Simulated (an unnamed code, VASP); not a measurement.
**Cross-check of RbBr between VASP and the unnamed code**

Wanted: the spread between two codes on one cell, functional and k mesh. The cell is taken from a series of runs on this material, whose earlier steps may have relaxed, scaled, displaced or heated it; both programs get it as it stands.

Calculated with the unnamed code; plane waves, with VASP 6.6.1 beside it; HSE06.

### 1. The structure

Symmetry: Fm-3m, No. 225, cubic system. Conventional cell: a = 7.017 Å, b = 7.017 Å, c = 7.017 Å, α = 90.00°, β = 90.00°, γ = 90.00°. Rb has 6 Br at 3.51 Å nearest. Br has 6 Rb at 3.51 Å nearest. Farther neighbours and most contacts between anions are not listed.

### 2. VASP: single point, HSE06

A single point takes one fixed geometry, so differences don't come from the geometry; what else differs is listed under the comparison.

Lines of VASP's logs that name or quote its potential files are left out.

The run reads the wave functions of an earlier VASP run, which isn't shown here.

Input file INCAR:

```
SYSTEM = RbBr
PREC = Accurate
ENCUT = 400
EDIFF = 1E-06
NELM = 100
ISMEAR = 0
SIGMA = 0.01
LREAL = .FALSE.
ALGO = Normal
LHFCALC = .TRUE.
AEXX = 0.25
GGA = PE
HFSCREEN = 0.208
LASPH = .TRUE.
NBANDS = 14
PRECFOCK = Fast
LORBIT = 11
LWAVE = .FALSE.
LCHARG = .FALSE.
KPAR = 8
ISIF = 2
```

Input file POSCAR:

```
RbBr
1.0
    0.0000000000      3.5085151884      3.5085151884
    3.5085151884      0.0000000000      3.5085151884
    3.5085151884      3.5085151884      0.0000000000
Rb Br
1 1
Direct
    0.0000000000      0.0000000000      0.0000000000
    0.5000000000      0.5000000000      0.5000000000
```

Input file KPOINTS:

```
Automatic mesh
0
Gamma
4 4 4
0 0 0
```

PAW data sets: Rb_sv and Br (PBE family, release 64).

The run is started by

```bash
$ mpirun -np 8 vasp_std
```

Numbers of over 12 decimals in the logs are rounded to 6 here.

What it wrote:

```text
[banner, memory and clock lines left out]
running    8 mpi-ranks, on    1 nodes
 distrk:  each k-point on    1 cores,    8 groups
 distr:  one band on    1 cores,    1 groups

 POSCAR found type information on POSCAR RbBr
 POSCAR found :  2 types and       2 ions
|                                                                             |
|           W    W    AA    RRRRR   N    N  II  N    N   GGGG   !!!           |
|           W    W   A  A   R    R  NN   N  II  NN   N  G    G  !!!           |
|           W    W  A    A  R    R  N N  N  II  N N  N  G       !!!           |
|           W WW W  AAAAAA  RRRRR   N  N N  II  N  N N  G  GGG   !            |
|           WW  WW  A    A  R   R   N   NN  II  N   NN  G    G                |
|           W    W  A    A  R    R  N    N  II  N    N   GGGG   !!!           |
|                                                                             |
|     For optimal performance we recommend to set                             |
|       NCORE = 2 up to number-of-cores-per-socket                            |
|     NCORE specifies how many cores store one orbital (NPAR=cpu/NCORE).      |
|     This setting can greatly improve the performance of VASP for DFT.       |
|     The default, NCORE=1 might be grossly inefficient on modern             |
|     multi-core architectures or massively parallel machines. Do your        |
|     Unfortunately you need to use the default for GW and RPA                |
|     calculations (for HF NCORE is supported but not extensively tested      |
|     yet).                                                                   |
|                                                                             |

 LDA part: xc-table for (Slater+PW92), standard interpolation
 found WAVECAR, reading the header
 POSCAR, INCAR and KPOINTS ok, starting setup
 FFT: planning ... GRIDC
 FFT: planning ... GRID_SOFT
 FFT: planning ... GRID
 reading WAVECAR
 the WAVECAR file was read successfully
 initial charge from wavefunction
 entering main loop
       N       E                     dE             d eps       ncg     rms          rms(c)
DAV:   1    -0.707306896607E+01   -0.70731E+01   -0.14523E-01   236   0.342E+00    0.897E-01
DAV:   2    -0.707463670943E+01   -0.15677E-02   -0.56155E-03   306   0.516E-01    0.573E-01
DAV:   3    -0.707439800758E+01    0.23870E-03   -0.62617E-04   348   0.135E-01    0.349E-01
DAV:   4    -0.707436052711E+01    0.37480E-04   -0.12846E-04   318   0.695E-02    0.213E-01
DAV:   5    -0.707435858751E+01    0.19396E-05   -0.30185E-05   296   0.394E-02    0.131E-01
DAV:   6    -0.707435966411E+01   -0.10766E-05   -0.78873E-06   306   0.233E-02    0.802E-02
DAV:   7    -0.707436086763E+01   -0.12035E-05   -0.28839E-06   272   0.145E-02    0.492E-02
DAV:   8    -0.707436161763E+01   -0.75000E-06   -0.11125E-06   196   0.943E-03
   1 F= -.70743616E+01 E0= -.70743616E+01  d E =-.118555E-80
```

OUTCAR, selected parts (step 2):

```text
ion  position               nearest neighbor table
   1  0.000  0.000  0.000-   2 3.51   2 3.51   2 3.51   2 3.51   2 3.51   2 3.51
   2  0.500  0.500  0.500-   1 3.51   1 3.51   1 3.51   1 3.51   1 3.51   1 3.51

  LATTYP: Found a face centered cubic cell.
 ALAT       =     7.0170303768

 Subroutine GETGRP returns: Found 48 space group operations
 (whereof 48 operations were pure point group operations)

The static configuration has the point symmetry O_h .

 Found      8 irreducible k-points:

   k-points           NKPTS =      8   k-points in BZ     NKDIM =     64   number of bands    NBANDS=     14

   dimension x,y,z NGX =    32 NGY =   32 NGZ =   32
   dimension x,y,z NGXF=    64 NGYF=   64 NGZF=   64

   ENCUT  =  400.0 eV  29.40 Ry    5.42 a.u.   8.09  8.09  8.09*2*pi/ulx,y,z

   NELECT =      16.0000    total number of electrons

 k-points in reciprocal lattice and weights: Automatic mesh
   0.00000000  0.00000000  0.00000000       0.016
   0.25000000  0.00000000  0.00000000       0.125
   0.50000000  0.00000000  0.00000000       0.062
   0.25000000  0.25000000  0.00000000       0.094
   0.50000000  0.25000000  0.00000000       0.375
  -0.25000000  0.25000000  0.00000000       0.188
   0.50000000  0.50000000  0.00000000       0.047
  -0.25000000  0.50000000  0.25000000       0.094

  exchange ACFDT corr.  =         0.00000000  see jH, gK, PRB 81, 115126

 average (electrostatic) potential at core
       1 -34.6481       2 -61.3496

 E-fermi :  -2.7407

 k-point     1 :       0.0000    0.0000    0.0000
  band No.  band energies     occupation
    ...
      4     -12.0308      2.00000
      5     -12.0308      2.00000
      6      -2.8742      2.00000
      7      -2.8742      2.00000
      8      -2.8742      2.00000
      9       2.4597      0.00000
     10       5.6291      0.00000
     11       5.6291      0.00000
     12       5.6291      0.00000
     13       6.5576      0.00000
    ...

 k-point     2 :       0.2500    0.0000    0.0000
  band No.  band energies     occupation
    ...
      4     -12.0328      2.00000
      5     -12.0103      2.00000
      6      -3.3719      2.00000
      7      -3.0324      2.00000
      8      -3.0324      2.00000
      9       3.6646      0.00000
     10       5.4104      0.00000
     11       6.3341      0.00000
     12       6.3341      0.00000
     13       7.3647      0.00000
    ...

 k-point     3 :       0.5000    0.0000    0.0000
  band No.  band energies     occupation
    ...
      4     -12.0348      2.00000
      5     -11.9899      2.00000
      6      -3.7730      2.00000
      7      -3.1807      2.00000
      8      -3.1807      2.00000
      9       4.8868      0.00000
     10       5.8297      0.00000
     11       7.8006      0.00000
     12       7.8006      0.00000
     13       8.3248      0.00000
    ...

  Total       -0.1220631     -0.1220631     -0.1220631     -0.0000000     -0.0000000      0.0000000
  in kB       -2.2640959     -2.2640959     -2.2640959     -0.0000000     -0.0000000      0.0000000
  external PRESSURE =      -2.2640959 kB  Pullay stress =       0.0000000 kB

  energy-cutoff  :      400.00
  volume of cell :       86.38
      direct lattice vectors                 reciprocal lattice vectors
     0.000000000  3.508515188  3.508515188    -0.142510428  0.142510428  0.142510428
     3.508515188  0.000000000  3.508515188     0.142510428 -0.142510428  0.142510428
     3.508515188  3.508515188  0.000000000     0.142510428  0.142510428 -0.142510428

 POSITION                                       TOTAL-FORCE (eV/Angst)
 -----------------------------------------------------------------------------------
      0.00000      0.00000      0.00000         0.000000      0.000000      0.000000
      3.50852      3.50852      3.50852         0.000000      0.000000     -0.000000
 -----------------------------------------------------------------------------------
    total drift:                               -0.000000     -0.000000     -0.000000

  FREE ENERGIE OF THE ION-ELECTRON SYSTEM (eV)
  ---------------------------------------------------
  free  energy   TOTEN  =        -7.0743616176 eV

  energy  without entropy=       -7.0743616176  energy(sigma->0) =       -7.07436162

 total charge
# of ion       s       p       d       tot
------------------------------------------
    1        1.940   5.416   0.016   7.372
    2        1.594   3.327   0.001   4.921
--------------------------------------------------
tot          3.534   8.743   0.016  12.293

[... 3 further parts left out ...]
```

The k-mesh is coarse for exact exchange; levels may shift by about 0.1 eV on a finer one.

### 3. The unnamed code: single point, HSE06

The unnamed code runs on its PAW soft_1 files.

The same cell, functional and mesh now go to the unnamed code, which takes its cutoff from its data sets.

Input file input.yaml:

```yaml
crystal:
  lattice:
    - [0.0, 3.5085151884, 3.5085151884]
    - [3.5085151884, 0.0, 3.5085151884]
    - [3.5085151884, 3.5085151884, 0.0]
  atoms:
    - { symbol: Rb, position: [0.0, 0.0, 0.0] }
    - { symbol: Br, position: [0.5, 0.5, 0.5] }
kpoints:
  mp_grid: { grid: [4, 4, 4] }
  band_path:
    path:
      - [0.0, 0.0, 0.0]
      - [0.5, 0.0, 0.5]
      - [0.625, 0.25, 0.625]
      - [0.375, 0.375, 0.75]
      - [0.5, 0.5, 0.5]
      - [0.5, 0.25, 0.75]
    npoints: 1
hamiltonian:
  xc: hse06
  pseudopotentials: { kind: paw, paw: { folder: soft_1 } }
scf:
  occupations: { method: fixed }
  n_extra_bands: 4
output:
  eigenvalues: true
```

The run is started by

```bash
$ dft run input.yaml --threads 24 --pin off --max-ram 82944MiB --backend cuda --events-out ev --progress --plain --runs-dir out --devices 1 --max-vram 78GiB
```

What it wrote:

```text
scf.n_extra_bands = 4 over 8 filled bands (N_el = 16.0): the run solves 12 bands
GPUs: using 1 of 1 available (devices: 1).
Engine: dft, aarch64-unknown-linux-gnu
Pseudopotentials: kind: paw
Pseudopotential: Rb, paw, valence charge 9, recommended cutoff 420 eV (normal), soft_1/Rb.paw
Pseudopotential: Br, paw, valence charge 7, recommended cutoff 420 eV (normal), soft_1/Br.paw
Functional definition: HSE06
  parameter a = 0.25
  parameter omega = 0.11/bohr
  exchange = pbe_x - a*pbe_x_sr(omega) + a*exact_x_sr(omega)
  correlation = pbe_c
davidson cushion auto → on  (no smearing: the cushion is to keep the highest requested band from converging to the state above it; pin scf.eigensolver.cushion to override)
device memory: the entry about to start is reckoned to put 2.3 GiB on a device that reports 180.5 GiB free (of which the cap on the GPU budget leaves the run 78.0 GiB)
GPU FFT provider: cuFFT
GPU libraries: cuBLAS 13.8.1, cuFFT 12.4.0, cuSOLVER 12.3.2
GPU matrix products: emulated (plane waves: as basis.precision tells), large ones in fixed point in workspaces of 1.00 GiB
Crystal: 2 atoms, lattice volume = 86.377 Å³
Basis set: ecut = 420 eV, 1687 PW (Γ)
Bands: 12, of which v1, the nominal top of the filled ones, is band 8 counted from 1 (7 counted from 0)
Symmetry: 48 space group operations
Space group: Fm-3m (ITA 225), of the structure as read, at distance tolerance 4.4e-5 Å
k-points: 8 of 64
Non-local potential: Rb, projectors of the file, l = 0: 3, l = 1: 2, l = 2: 2
Non-local potential: Br, projectors of the file, l = 0: 2, l = 1: 2, l = 2: 2
PAW form: soft (Blöchl's): semilocal exchange-correlation on the pseudo side does not see the compensation charge
PAW frozen core: Rb, regenerated for the run's functional, and the local potential with it (the file was generated under x = pbe(κ = 0.804, μ = 0.219515), c = pbe(β = 0.066725))
PAW frozen core: Br, regenerated for the run's functional, and the local potential with it (the file was generated under x = pbe(κ = 0.804, μ = 0.219515), c = pbe(β = 0.066725))
PAW one-centre angular grid: Rb, 110 points (default); XC on 64 Gauss nodes
PAW one-centre angular grid: Br, 110 points (default); XC on 64 Gauss nodes
Initial density: superposition of atomic densities (chi_scale 0.1, normalization cell, long waves kept (reshape's long-wave potential 0.00 eV rms))
Initial wavefunctions: pseudopotential atomic-orbital guess
GPU buffer pool allocated for 46656 grid points (all kernels)
GPU transforms: local potential and band sums: pruned to the plane-wave sphere, on 36×36×36
Functional: x = pbe(κ = 0.804, μ = 0.219515), c = pbe(β = 0.066725), warm-up for x = pbe(κ = 0.804, μ = 0.219515) + 0.25 (exact − pbe) at short range (hse, ω = 0.207870 Å⁻¹), c = pbe(β = 0.066725); HSE06 as pw.x's `hse` composes it (authors' and Libxc's form: `xc: wpbeh`)
SCF iter   1: F=—  HF=-6054.612603 eV  |F-HF|=—  |Δ(HF+E_count)|=         —  Δρ=2.73e-2  dr2=1.30e0  ethr=1.00e-1  ⟨swp⟩=6.5  Hψ=341  notcnv=0
preconditioner: auto → none  [insulator: Δε(μ)=3.090 eV  Ē_g=13.268 eV  n_scr=14 (ndim 8)  ℏωp=14.9 eV  f_vac=0.000]
iter 2 solved again at ethr=5.30e-4 eV; its pass at ethr=8.10e-3 eV (dr2=8.49e-2 eV) is discarded
SCF iter   2: F=—  HF=-6054.098742 eV  |F-HF|=—  |Δ(HF+E_count)|=   5.14e-1  Δρ=7.19e-3  dr2=8.49e-2  ethr=5.30e-4  ⟨swp⟩=2.6  Hψ=521  notcnv=0  defer=2
SCF iter   3: F=—  HF=-6054.090380 eV  |F-HF|=—  |Δ(HF+E_count)|=   8.36e-3  Δρ=2.98e-3  dr2=9.51e-3  ethr=5.30e-4  ⟨swp⟩=3.4  Hψ=242  notcnv=0  defer=1
SCF iter   4: F=-6054.097613 eV  HF=-6054.096628 eV  |F-HF|=9.85e-4  |Δ(HF+E_count)|=   6.25e-3  Δρ=1.13e-3  dr2=1.41e-3  ethr=5.94e-5  ⟨swp⟩=4.5  Hψ=280  notcnv=0
SCF 1 stopped early in 4 iterations: F = -6054.097613 eV  dr2 = 1.41e-3
  greatest PAW one-centre occupation: 0.973 electrons in one spin orbital (limit 2), on the Rb atom at site 0 (counted from 0), in its partial waves of l = 0
device memory: the entry about to start is reckoned to put 3.0 GiB on a device that reports 178.5 GiB free (of which the cap on the GPU budget leaves the run 78.0 GiB)
GPU FFT provider: cuFFT
GPU libraries: cuBLAS 13.8.1, cuFFT 12.4.0, cuSOLVER 12.3.2
GPU matrix products: emulated (plane waves: as basis.precision tells), large ones in fixed point in workspaces of 1.00 GiB
Initial density: handed on by an earlier stage of this run
Initial wavefunctions: those handed on with the density
GPU buffer pool allocated for 46656 grid points (all kernels)
GPU transforms: local potential and band sums: pruned to the plane-wave sphere, on 36×36×36
Functional: x = pbe(κ = 0.804, μ = 0.219515) + 0.25 (exact − pbe) at short range (hse, ω = 0.207870 Å⁻¹), c = pbe(β = 0.066725); HSE06 as pw.x's `hse` composes it (authors' and Libxc's form: `xc: wpbeh`)
Exchange kernel: α = 0.2500, screened, ω = 0.2079 Å⁻¹, Wigner–Seitz truncation, v(0) = 1043.7976 eV·Å³, q-mesh 4×4×4, nearest image of the exchange supercell L = 19.85 Å, pair-density grid 18×18×18, without the augmentation charges, whose exchange is taken in its separable form by FFT convolution over the k-point mesh (sized by the pseudopotential files, 30×30×30 at the most), smooth part of the exact exchange by density-matrix convolution in up to 1.55 GiB of GPU memory as planned if the GPU has room (build and FFT work areas not counted)
Frozen-core exchange: fock
SCF iter   1: F=—  HF=-6058.590642 eV  |F-HF|=—  |Δ(HF+E_count)|=         —  Δρ=2.90e-3  dr2=9.22e-3  ethr=8.81e-5  ⟨swp⟩=5.1  Hψ=375  notcnv=0
preconditioner: auto → none  [insulator: Δε(μ)=5.324 eV  Ē_g=14.820 eV  n_scr=14 (ndim 8)  ℏωp=14.9 eV  f_vac=0.080]
SCF iter   2: F=—  HF=-6058.590029 eV  |F-HF|=—  |Δ(HF+E_count)|=   6.13e-4  Δρ=1.07e-3  dr2=9.31e-4  ethr=5.24e-5  ⟨swp⟩=3.0  Hψ=267  notcnv=0
SCF iter   3: F=—  HF=-6058.591740 eV  |F-HF|=—  |Δ(HF+E_count)|=   1.71e-3  Δρ=1.87e-4  dr2=4.03e-5  ethr=4.74e-6  ⟨swp⟩=3.8  Hψ=289  notcnv=0  defer=1
SCF iter   4: F=—  HF=-6058.591730 eV  |F-HF|=—  |Δ(HF+E_count)|=   9.95e-6  Δρ=3.91e-5  dr2=2.19e-6  ethr=1.89e-7  ⟨swp⟩=3.8  Hψ=275  notcnv=0  defer=1
SCF iter   5: F=-6058.591744 eV  HF=-6058.591744 eV  |F-HF|=5.81e-8  |Δ(HF+E_count)|=   1.39e-5  Δρ=1.34e-5  dr2=2.05e-7  ethr=6.59e-9  ⟨swp⟩=4.6  Hψ=347  notcnv=0  defer=1
SCF 2 stopped early in 5 iterations: F = -6058.591744 eV  dr2 = 2.05e-7
hybrid outer 1: dexx = +2.109e-3 eV, tail = 4.18e-6 eV
GPU FFT provider: cuFFT
GPU libraries: cuBLAS 13.8.1, cuFFT 12.4.0, cuSOLVER 12.3.2
GPU matrix products: emulated (plane waves: as basis.precision tells), large ones in fixed point in workspaces of 1.00 GiB
GPU buffer pool allocated for 46656 grid points (all kernels)
GPU transforms: local potential and band sums: pruned to the plane-wave sphere, on 36×36×36
Exchange kernel: α = 0.2500, screened, ω = 0.2079 Å⁻¹, Wigner–Seitz truncation, v(0) = 1043.7976 eV·Å³, q-mesh 4×4×4, nearest image of the exchange supercell L = 19.85 Å, pair-density grid 18×18×18, without the augmentation charges, whose exchange is taken in its separable form by FFT convolution over the k-point mesh (sized by the pseudopotential files, 30×30×30 at the most), smooth part of the exact exchange by density-matrix convolution in up to 1.55 GiB of GPU memory as planned if the GPU has room (build and FFT work areas not counted)
Frozen-core exchange: fock
SCF iter   1: F=—  HF=-6058.591852 eV  |F-HF|=—  |Δ(HF+E_count)|=         —  Δρ=1.34e-5  dr2=4.92e-8  ethr=1.31e-7  ⟨swp⟩=3.4  Hψ=261  notcnv=0
preconditioner: auto → none  [insulator: Δε(μ)=5.332 eV  Ē_g=14.826 eV  n_scr=14 (ndim 8)  ℏωp=14.9 eV  f_vac=0.104]
SCF iter   2: F=-6058.591852 eV  HF=-6058.591852 eV  |F-HF|=3.18e-9  |Δ(HF+E_count)|=  7.49e-10  Δρ=5.72e-6  dr2=9.02e-9  ethr=3.04e-10  ⟨swp⟩=4.1  Hψ=326  notcnv=0  defer=2
SCF 3 converged in 2 iterations: F = -6058.591852 eV  dr2 = 9.02e-9
hybrid outer 2: dexx = +4.758e-8 eV, tail = 2.18e-8 eV, Δε = 9.49e-4 eV (about 6.37e-5 eV left of the loop's levels)
device memory: the entry about to start is reckoned to put 0.4 GiB on a device that reports 173.7 GiB free (of which the cap on the GPU budget leaves the run 78.0 GiB)
NSCF: frozen V_eff on 6 k-points
hybrid SCF converged: 2 outer / 7 inner (+4 warm-up), last move |dexx| = 4.76e-8 eV, tail = 2.18e-8 eV
Stability not checked: this state was not tested for a lower state beside it, because the functional holds exact exchange (a hybrid, or Hartree-Fock), whose exchange loop this test does not read (fock_operator; see scf.lower_state_search)
Free energy (F): -6058.591852 eV
Frozen-core exchange: fock
Harris-Foulkes:  -6058.591852 eV  (|F-HF|=3.18e-9)
Internal energy: -6058.591852 eV  (E = F + TS)
E sigma→0 (E₀):  -6058.591852 eV
Fermi energy:    -0.066080 eV
--- Per-component energies (eV) ---
  E_band       = -137.160689
  E_kinetic    = 313.248545
  E_local      = -807.987180  (includes V_loc(G=0)·N_el)
  E_nonlocal   = 237.678321
  E_hartree    = 213.776251
  E_xc         = -256.783963
  E_vxc        = -191.623064  (∫ρ·V_xc dr)
  E_exx        = -33.254381  (= α·E_x^exact, valence–valence)
  E_paw        = -4972.095355  (= ΣΔE_a)
  E_vpaw       = -49.522087  (= ΣTr[D̂ρ^β])
  E_aug_tail   = -0.000018  (compensation charges beyond the density's cutoff)
  E_ewald      = -752.441745
  E_core_change = -0.732327  (= ΣΔE_core)
  E_smearing   = -0.000000  (= −TS)
  E_closure    = 0.000000  (closes the sum)
  Σ components = -6058.591852   (vs F -6058.591852, Δ=9.09e-13)
--- Band table (eV; the first three rows and the last of 8) ---
  k-point 0: bands = [... 4 lower, -9.2378, -0.0661, -0.0661, -0.0661, 5.2660, 8.4297, 8.4297, 8.4297]
  k-point 1: bands = [... 4 lower, -9.2166, -0.5643, -0.2241, -0.2241, 6.4723, 8.2108, 9.1336, 9.1336]
  k-point 2: bands = [... 4 lower, -9.1956, -0.9658, -0.3722, -0.3722, 7.6942, 8.6346, 10.6020, 10.6020]
  k-point 7: bands = [... 4 lower, -9.2209, -0.5071, -0.4107, -0.4107, 8.1135, 8.1135, 9.2010, 9.6322]
```

Run time: 4.3 s. Hardware: 1 × NVIDIA GB200 (shared by up to 2 runs) with 24 threads of Arm Neoverse V2, shared host; peak memory 1.1 GiB.

Reading the cycles: dr2 is the Hartree energy of the density residual (eV), the measure of convergence; HF is the Harris–Foulkes estimate of the energy, which meets the free energy F at convergence.

### 4. Comparison

Known differences besides the potentials themselves: exact exchange at q = 0 is treated differently, which shows on coarse meshes; VASP keeps PBE cores, the unnamed code makes them for the functional; fixed occupations in the unnamed code, narrow Gaussian smearing in VASP; the cutoff is 420 eV in the unnamed code and 400 eV in VASP; VASP takes a coarser grid for exact exchange (PRECFOCK = Fast). Total energies have different zeros and are not compared.

Compared:

| quantity | unnamed code | VASP | difference |
| --- | --- | --- | --- |
| gap on the k mesh (eV) | 5.332 | 5.334 | -0.002 |

A gap on the mesh is an upper bound, since the band edges may lie between its points.

### 5. What came out

| Item | Value |
| --- | --- |
| difference in gap on the k mesh (single point, HSE06) | -0.0018 eV |

What this shows: The difference in gap on the k mesh is -0.0018 eV (single point, HSE06), within the 0.08 eV picked in this series as the mark of a large difference. Such differences can come from data sets, numerical settings and the points named under the comparisons, not from the functional's error against experiment.

[Lines on the potential files, build, host, timing and source positions are cut from VASP's logs without a mark.]

[Logs are printed without paths, hosts, clocks, repeated set-up lines and the standing remarks that a program may print on its own settings, such as how far it seeks lower states.]

[Hosts, paths, dates, database ids (printed as entryN), source tags and the programs' standing remarks are cut or masked in the printed files.]

[VASP runs that did not converge can be left out without a line of their own.]
